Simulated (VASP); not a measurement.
# KTaF6 (P-4c2) in VASP: electric field gradients with r2SCAN

Aim: the electric field gradients of KTaF6 with r2SCAN.

Program: VASP 6.6.1. These are calculated values, not measurements. Logs are shortened: lines on timing, memory, paths and dates and some standing lists are left out, and cuts for length are marked.

## Step 1: The crystal as given

Symmetry: P-4c2, No. 116, tetragonal system. Conventional cell: a = 5.232 Å, b = 5.232 Å, c = 9.652 Å, α = 90.00°, β = 90.00°, γ = 90.00°. K (site symmetry -4) has 4 F at 2.58 Å as nearest neighbours. Ta (site symmetry 222) has 6 F at 1.91 to 1.92 Å as nearest neighbours. F (site symmetry 2) has 1 Ta at 1.92 Å as nearest neighbours. Around F (site symmetry 1) lie 1 Ta at 1.91 Å.

The cell comes from a database or a generator and needn't be the stable form of this composition.

## Step 2: Electric field gradients, r2SCAN

Contents of POSCAR:

```
KTaF6
1.0
    5.2320447800      0.0000000000      0.0000000000
    0.0000000000      5.2320447800      0.0000000000
    0.0000000000      0.0000000000      9.6522760500
K Ta F
2 2 12
Direct
    0.0000000000      0.0000000000      0.0000000000
    0.0000000000      0.0000000000      0.5000000000
    0.5000000000      0.5000000000      0.2500000000
    0.5000000000      0.5000000000      0.7500000000
    0.2404606400      0.2404606400      0.2500000000
    0.7595393600      0.7595393600      0.2500000000
    0.2404606400      0.7595393600      0.7500000000
    0.7595393600      0.2404606400      0.7500000000
    0.3154394100      0.6822607100      0.1108834200
    0.6845605900      0.3177392900      0.1108834200
    0.6822607100      0.6845605900      0.8891165800
    0.3154394100      0.3177392900      0.6108834200
    0.3177392900      0.3154394100      0.8891165800
    0.6845605900      0.6822607100      0.6108834200
    0.6822607100      0.3154394100      0.3891165800
    0.3177392900      0.6845605900      0.3891165800
```

Contents of INCAR.step1:

```
ALGO = Normal
EDIFF = 1E-4
ENCUT = 520
GGA = PE
ISMEAR = -1
LASPH = True
LCHARG = False
LREAL = Auto
LWAVE = True
NBANDS = 76
NELM = 100
PREC = Accurate
SIGMA = 0.02
```

Contents of INCAR.step2:

```
ALGO = Normal
EDIFF = 1E-8
ENCUT = 520
ISIF = 2
ISMEAR = -1
ISTART = 1
LASPH = True
LCHARG = False
LEFG = True
LMIXTAU = True
LREAL = Auto
LWAVE = False
METAGGA = R2SCAN
NBANDS = 76
NELM = 100
PREC = Accurate
SIGMA = 0.02
```

Contents of KPOINTS:

```
k-points
0
Gamma
  4 4 2
```

Potentials or basis: VASP PAW PBE potentials, release 64 (K_sv, Ta_pv, F).

The run is started by

```bash
$ cat potpaw_PBE.64/K_sv/POTCAR potpaw_PBE.64/Ta_pv/POTCAR potpaw_PBE.64/F/POTCAR > POTCAR
$ cp INCAR.step1 INCAR
$ mpirun -np 1 vasp_std > vasp.out
$ cp INCAR.step2 INCAR
$ mpirun -np 1 vasp_std > vasp.out
```

OUTCAR:

```text
EDIFF = 1E-8
   ENCUT = 520
   ISIF = 2
   ISMEAR = -1
   ISTART = 1
   LASPH = True
   LREAL = Auto
   METAGGA = R2SCAN
   NELM = 100
   PREC = Accurate

 ion  position               nearest neighbor table
   1  0.000  0.000  0.000-   9 2.58  10 2.58  11 2.58  13 2.58
   2  0.000  0.000  0.500-  12 2.58  14 2.58  15 2.58  16 2.58
   3  0.500  0.500  0.250-   9 1.91  10 1.91  15 1.91  16 1.91   5 1.92   6 1.92
   4  0.500  0.500  0.750-  11 1.91  12 1.91  13 1.91  14 1.91   7 1.92   8 1.92
   5  0.240  0.240  0.250-   3 1.92
   6  0.760  0.760  0.250-   3 1.92
   7  0.240  0.760  0.750-   4 1.92
   8  0.760  0.240  0.750-   4 1.92
   9  0.315  0.682  0.111-   3 1.91   1 2.58
  10  0.685  0.318  0.111-   3 1.91   1 2.58
  11  0.682  0.685  0.889-   4 1.91   1 2.58
  12  0.315  0.318  0.611-   4 1.91   2 2.58
  13  0.318  0.315  0.889-   4 1.91   1 2.58
  14  0.685  0.682  0.611-   4 1.91   2 2.58
  15  0.682  0.315  0.389-   3 1.91   2 2.58
  16  0.318  0.685  0.389-   3 1.91   2 2.58

  LATTYP: Found a simple tetragonal cell.
 ALAT       =     5.2320447800
 C/A-ratio  =     1.8448381954

  Lattice vectors:

 A1 = (   5.2320447800,   0.0000000000,   0.0000000000)
 A2 = (   0.0000000000,   5.2320447800,   0.0000000000)
 A3 = (   0.0000000000,   0.0000000000,   9.6522760500)

Analysis of symmetry for initial positions (statically):
=====================================================================
 Subroutine PRICEL returns:
 Original cell was already a primitive cell.

 Routine SETGRP: Setting up the symmetry group for a
 simple tetragonal supercell.

 Subroutine GETGRP returns: Found  8 space group operations
 (whereof  4 operations were pure point group operations)
 out of a pool of 16 trial point group operations.

The static configuration has the point symmetry S_4 .
 The point group associated with its full space group is D_2d.

Analysis of symmetry for dynamics (positions and initial velocities):
=====================================================================
 Subroutine PRICEL returns:
 Original cell was already a primitive cell.

 Routine SETGRP: Setting up the symmetry group for a
 simple tetragonal supercell.

 Subroutine GETGRP returns: Found  8 space group operations
 (whereof  4 operations were pure point group operations)
 out of a pool of 16 trial point group operations.

The dynamic configuration has the point symmetry S_4 .
 The point group associated with its full space group is D_2d.

 Subroutine INISYM returns: Found  8 space group operations
 (whereof  4 operations are pure point group operations),
 and found     1 'primitive' translations

----------------------------------------------------------------------------------------

                                     Primitive cell

  volume of cell :     264.2242

  direct lattice vectors                    reciprocal lattice vectors
     5.232044780  0.000000000  0.000000000     0.191129863  0.000000000  0.000000000
     0.000000000  5.232044780  0.000000000     0.000000000  0.191129863  0.000000000
     0.000000000  0.000000000  9.652276050     0.000000000  0.000000000  0.103602507

  length of vectors
     5.232044780  5.232044780  9.652276050     0.191129863  0.191129863  0.103602507

  position of ions in fractional coordinates (direct lattice)
     0.000000000  0.000000000  0.000000000
     0.000000000  0.000000000  0.500000000
     0.500000000  0.500000000  0.250000000
     0.500000000  0.500000000  0.750000000
     0.240460640  0.240460640  0.250000000
     0.759539360  0.759539360  0.250000000
[... 8 lines left out ...]
     0.682260710  0.315439410  0.389116580
     0.317739290  0.684560590  0.389116580

  ion indices of the primitive-cell ions
   primitive index   ion index
                 1           1
                 2           2
                 3           3
                 4           4
[... 75 lines left out ...]
   IBRION =     -1    ionic relax: 0-MD 1-quasi-New 2-CG
   NFREE  =      0    steps in history (QN), initial steepest desc. (CG)
   ISIF   =      2    stress and relaxation
   ISYM   =      2    0-nonsym 1-usesym 2-fastsym
   POTIM  = 0.5000    time-step for ionic-motion
   TEBEG  =    0.0;   TEEND  =   0.0 temperature during run
   PSTRESS=    0.0 pullay stress
   NELECT =     124.0000    total number of electrons
   NUPDOWN=      -1.0000    fix difference up-down
   EMIN   =  10.00;   EMAX   =-10.00  energy-range for DOS
   EFERMI =   0.00;   METHOD = LEGACY
   ISMEAR =    -1;   SIGMA  =   0.02  broadening in eV -4-tet -1-fermi 0-gaus
   EFERMI_NEDOS =   21; number of points for ismear=-14 and -15
   IALGO  =     38    algorithm
   IMIX   =      4    mixing-type and parameters
     AMIX     =   0.40;   BMIX     =  1.00
     AMIX_MAG =   1.60;   BMIX_MAG =  1.00
  volume/ion in A,a.u.               =      16.51       111.44
  Fermi-wavevector in a.u.,A,eV,Ry     =   1.272207  2.404123 22.021181  1.618511
  Thomas-Fermi vector in A             =   2.405098
   LORBIT       =      0    0 simple, 1 ext, 2 COOP (PROOUT), +10 PAW based schemes
   METAGGA = R2SCAN    functional components
   LHFCALC =     F    Hartree Fock is set to
   AEXX    =    0.0000 exact exchange contribution
   IVDW    =     0    specifies the selected vdW correction
   LEPSILON=     F    determine dielectric tensor
   LRPA    =     F    only Hartree local field effects (RPA)
 non-spin polarized calculation
  energy-cutoff  :      520.00
  volume of cell :      264.22
 maximum number of plane-waves:      7144
 NGX is ok and might be reduce to    40
   NGX = 19   NGY = 19   NGZ = 35

 number of electron     123.9999912 magnetization

 Free energy of the ion-electron system (eV)
  ---------------------------------------------------
  ext. energy  EPLUGINS =         0.00000000
  ---------------------------------------------------
  free energy    TOTEN  =      -202.06089712 eV

  energy without entropy =     -202.06089712  energy(sigma->0) =     -202.06089712

 E-fermi :  -4.0901     XC(G=0):  -8.8964

 val. band max:       -4.5189851705   @ k =   0.0000   0.0000   0.0000
 cond. band min:       2.4428605942   @ k =   0.5000   0.5000   0.0000
 fundamental gap:      6.9618457647
 Fermi energy:        -4.0900716525

 k-point     1 :       0.0000    0.0000    0.0000
  band No.  band energies     occupation
      1     -38.5122      2.00000
      2     -38.5087      2.00000
      3     -38.5049      2.00000
      4     -38.5049      2.00000
      5     -38.4868      2.00000
      6     -38.4868      2.00000
[... 913 lines left out ...]
     73       7.8834      0.00000
     74       7.9261      0.00000
 [bands above 74 left out]

------------------------ aborting loop because EDIFF is reached ----------------------------------------

  FORCE on cell =-STRESS in cart. coord.  units (eV):
  Direction    XX          YY          ZZ          XY          YZ          ZX
  --------------------------------------------------------------------------------------
  -------------------------------------------------------------------------------------
  Total        0.3426231      0.3426231     -0.0718688      0.0000000      0.0000000     -0.0000000
  in kB        2.0775647      2.0775647     -0.4357912      0.0000000      0.0000000     -0.0000000
  external PRESSURE =       1.2397794 kB  Pullay stress =       0.0000000 kB

 VOLUME and BASIS-vectors are now :
 -----------------------------------------------------------------------------
  energy-cutoff  :      520.00
  volume of cell :      264.22
      direct lattice vectors                 reciprocal lattice vectors
     5.232044780  0.000000000  0.000000000     0.191129863  0.000000000  0.000000000
     0.000000000  5.232044780  0.000000000     0.000000000  0.191129863  0.000000000
     0.000000000  0.000000000  9.652276050     0.000000000  0.000000000  0.103602507

 POSITION                                       TOTAL-FORCE (eV/Angst)
 -----------------------------------------------------------------------------------
      0.00000      0.00000      0.00000         0.000000      0.000000      0.000000
      0.00000      0.00000      4.82614         0.000000      0.000000      0.000000
      2.61602      2.61602      2.41307         0.000000      0.000000      0.000000
      2.61602      2.61602      7.23921         0.000000     -0.000000      0.000000
      1.25810      1.25810      2.41307        -0.010742     -0.010742      0.000000
      3.97394      3.97394      2.41307         0.010742      0.010742      0.000000
[... 8 lines left out ...]
      3.56962      1.65039      3.75586        -0.002599      0.012479     -0.011147
      1.66243      3.58165      3.75586         0.002599     -0.012479     -0.011147
 -----------------------------------------------------------------------------------
    total drift:                               -0.000000      0.000000     -0.000000

  FREE ENERGIE OF THE ION-ELECTRON SYSTEM (eV)
  ---------------------------------------------------
  free  energy   TOTEN  =      -202.0608971179 eV

  energy  without entropy=     -202.0608971179  energy(sigma->0) =     -202.06089712

 Electric field gradients (V/A^2)
---------------------------------------------------------------------
 ion       V_xx      V_yy      V_zz      V_xy      V_xz      V_yz
---------------------------------------------------------------------
   1      -3.351    -3.351     6.703    -0.000    -0.000    -0.000
   2      -3.351    -3.351     6.703     0.000     0.000    -0.000
   3       0.030     0.030    -0.059    30.994     0.000    -0.000
   4       0.030     0.030    -0.059   -30.994    -0.000     0.000
   5       7.900     7.900   -15.800    34.446    -0.691     0.691
   6       7.900     7.900   -15.800    34.446     0.691    -0.691
[... 8 lines left out ...]
  15      -3.343    -3.405     6.748   -15.632    24.285   -24.336
  16      -3.343    -3.405     6.748   -15.632   -24.285    24.336
---------------------------------------------------------------------

 Electric field gradients after diagonalization (V/A^2)
 (convention: |V_zz| > |V_xx| > |V_yy|)
----------------------------------------------------------------------
 ion       V_xx      V_yy      V_zz     asymmetry (V_yy - V_xx)/ V_zz
----------------------------------------------------------------------
   1      -3.351    -3.351     6.703       0.000
   2      -3.351    -3.351     6.703       0.000
   3     -30.965    -0.059    31.024       0.996
   4     -30.965    -0.059    31.024       0.996
   5     -26.635   -15.711    42.346       0.258
   6     -26.635   -15.711    42.346       0.258
[... 8 lines left out ...]
  15     -24.988   -19.006    43.994       0.136
  16     -24.988   -19.006    43.994       0.136
----------------------------------------------------------------------

           NMR quadrupolar parameters

 Cq : quadrupolar parameter    Cq=e*Q*V_zz/h
 eta: asymmetry parameters     (V_yy - V_xx)/ V_zz
 Q  : nuclear electric quadrupole moment in mb (millibarn)
----------------------------------------------------------------------
 ion       Cq(MHz)       eta       Q (mb)
----------------------------------------------------------------------
   1       0.016       0.000       1.000
   2       0.016       0.000       1.000
   3       0.075       0.996       1.000
   4       0.075       0.996       1.000
   5       0.102       0.258       1.000
   6       0.102       0.258       1.000
[... 8 lines left out ...]
  15       0.106       0.136       1.000
  16       0.106       0.136       1.000
----------------------------------------------------------------------
```

Run time: 9 min. Hardware: 1 thread of Intel Xeon 6975P-C (Granite Rapids), shared host; peak memory 0.43 GiB.

What came out:

```
Free energy            : -202.0609 eV
Pressure               : 0.1 GPa
Largest force          : 0.017 eV/Å
Band gap on the k mesh : 6.96 eV, indirect (least direct gap 6.98 eV)
```

Forces in eV/Å, atoms in the order of the input:
```
K    0.000  0.000  0.000
K    0.000  0.000  0.000
Ta   0.000  0.000  0.000
Ta   0.000  0.000  0.000
F   -0.011 -0.011  0.000
F    0.011  0.011  0.000
F   -0.011  0.011  0.000
F    0.011 -0.011  0.000
F    0.012 -0.003  0.011
F   -0.012  0.003  0.011
F   -0.003 -0.012 -0.011
F    0.012  0.003  0.011
F    0.003  0.012 -0.011
F   -0.012 -0.003  0.011
F   -0.003  0.012 -0.011
F    0.003 -0.012 -0.011
```

Stress tensor (GPa, compression positive):
```
 0.21  0.00  0.00
 0.00  0.21  0.00
 0.00  0.00 -0.04
```

Electric field gradients, principal values (V/Å²):
```csv
atom,Vxx,Vyy,Vzz
1 K,-3.351,-3.351,6.703
2 K,-3.351,-3.351,6.703
3 Ta,-0.059,-30.965,31.024
4 Ta,-0.059,-30.965,31.024
5 F,-15.711,-26.635,42.346
6 F,-15.711,-26.635,42.346
7 F,-15.711,-26.635,42.346
8 F,-15.711,-26.635,42.346
9 F,-19.006,-24.988,43.994
10 F,-19.006,-24.988,43.994
11 F,-19.006,-24.988,43.994
12 F,-19.006,-24.988,43.994
13 F,-19.006,-24.988,43.994
14 F,-19.006,-24.988,43.994
15 F,-19.006,-24.988,43.994
16 F,-19.006,-24.988,43.994
```

Caveat: the PAW data sets were made with another functional, which shifts forces and pressure a little; spin-orbit coupling is left out, which moves the levels of the heavy elements. A k mesh can miss the band edges.
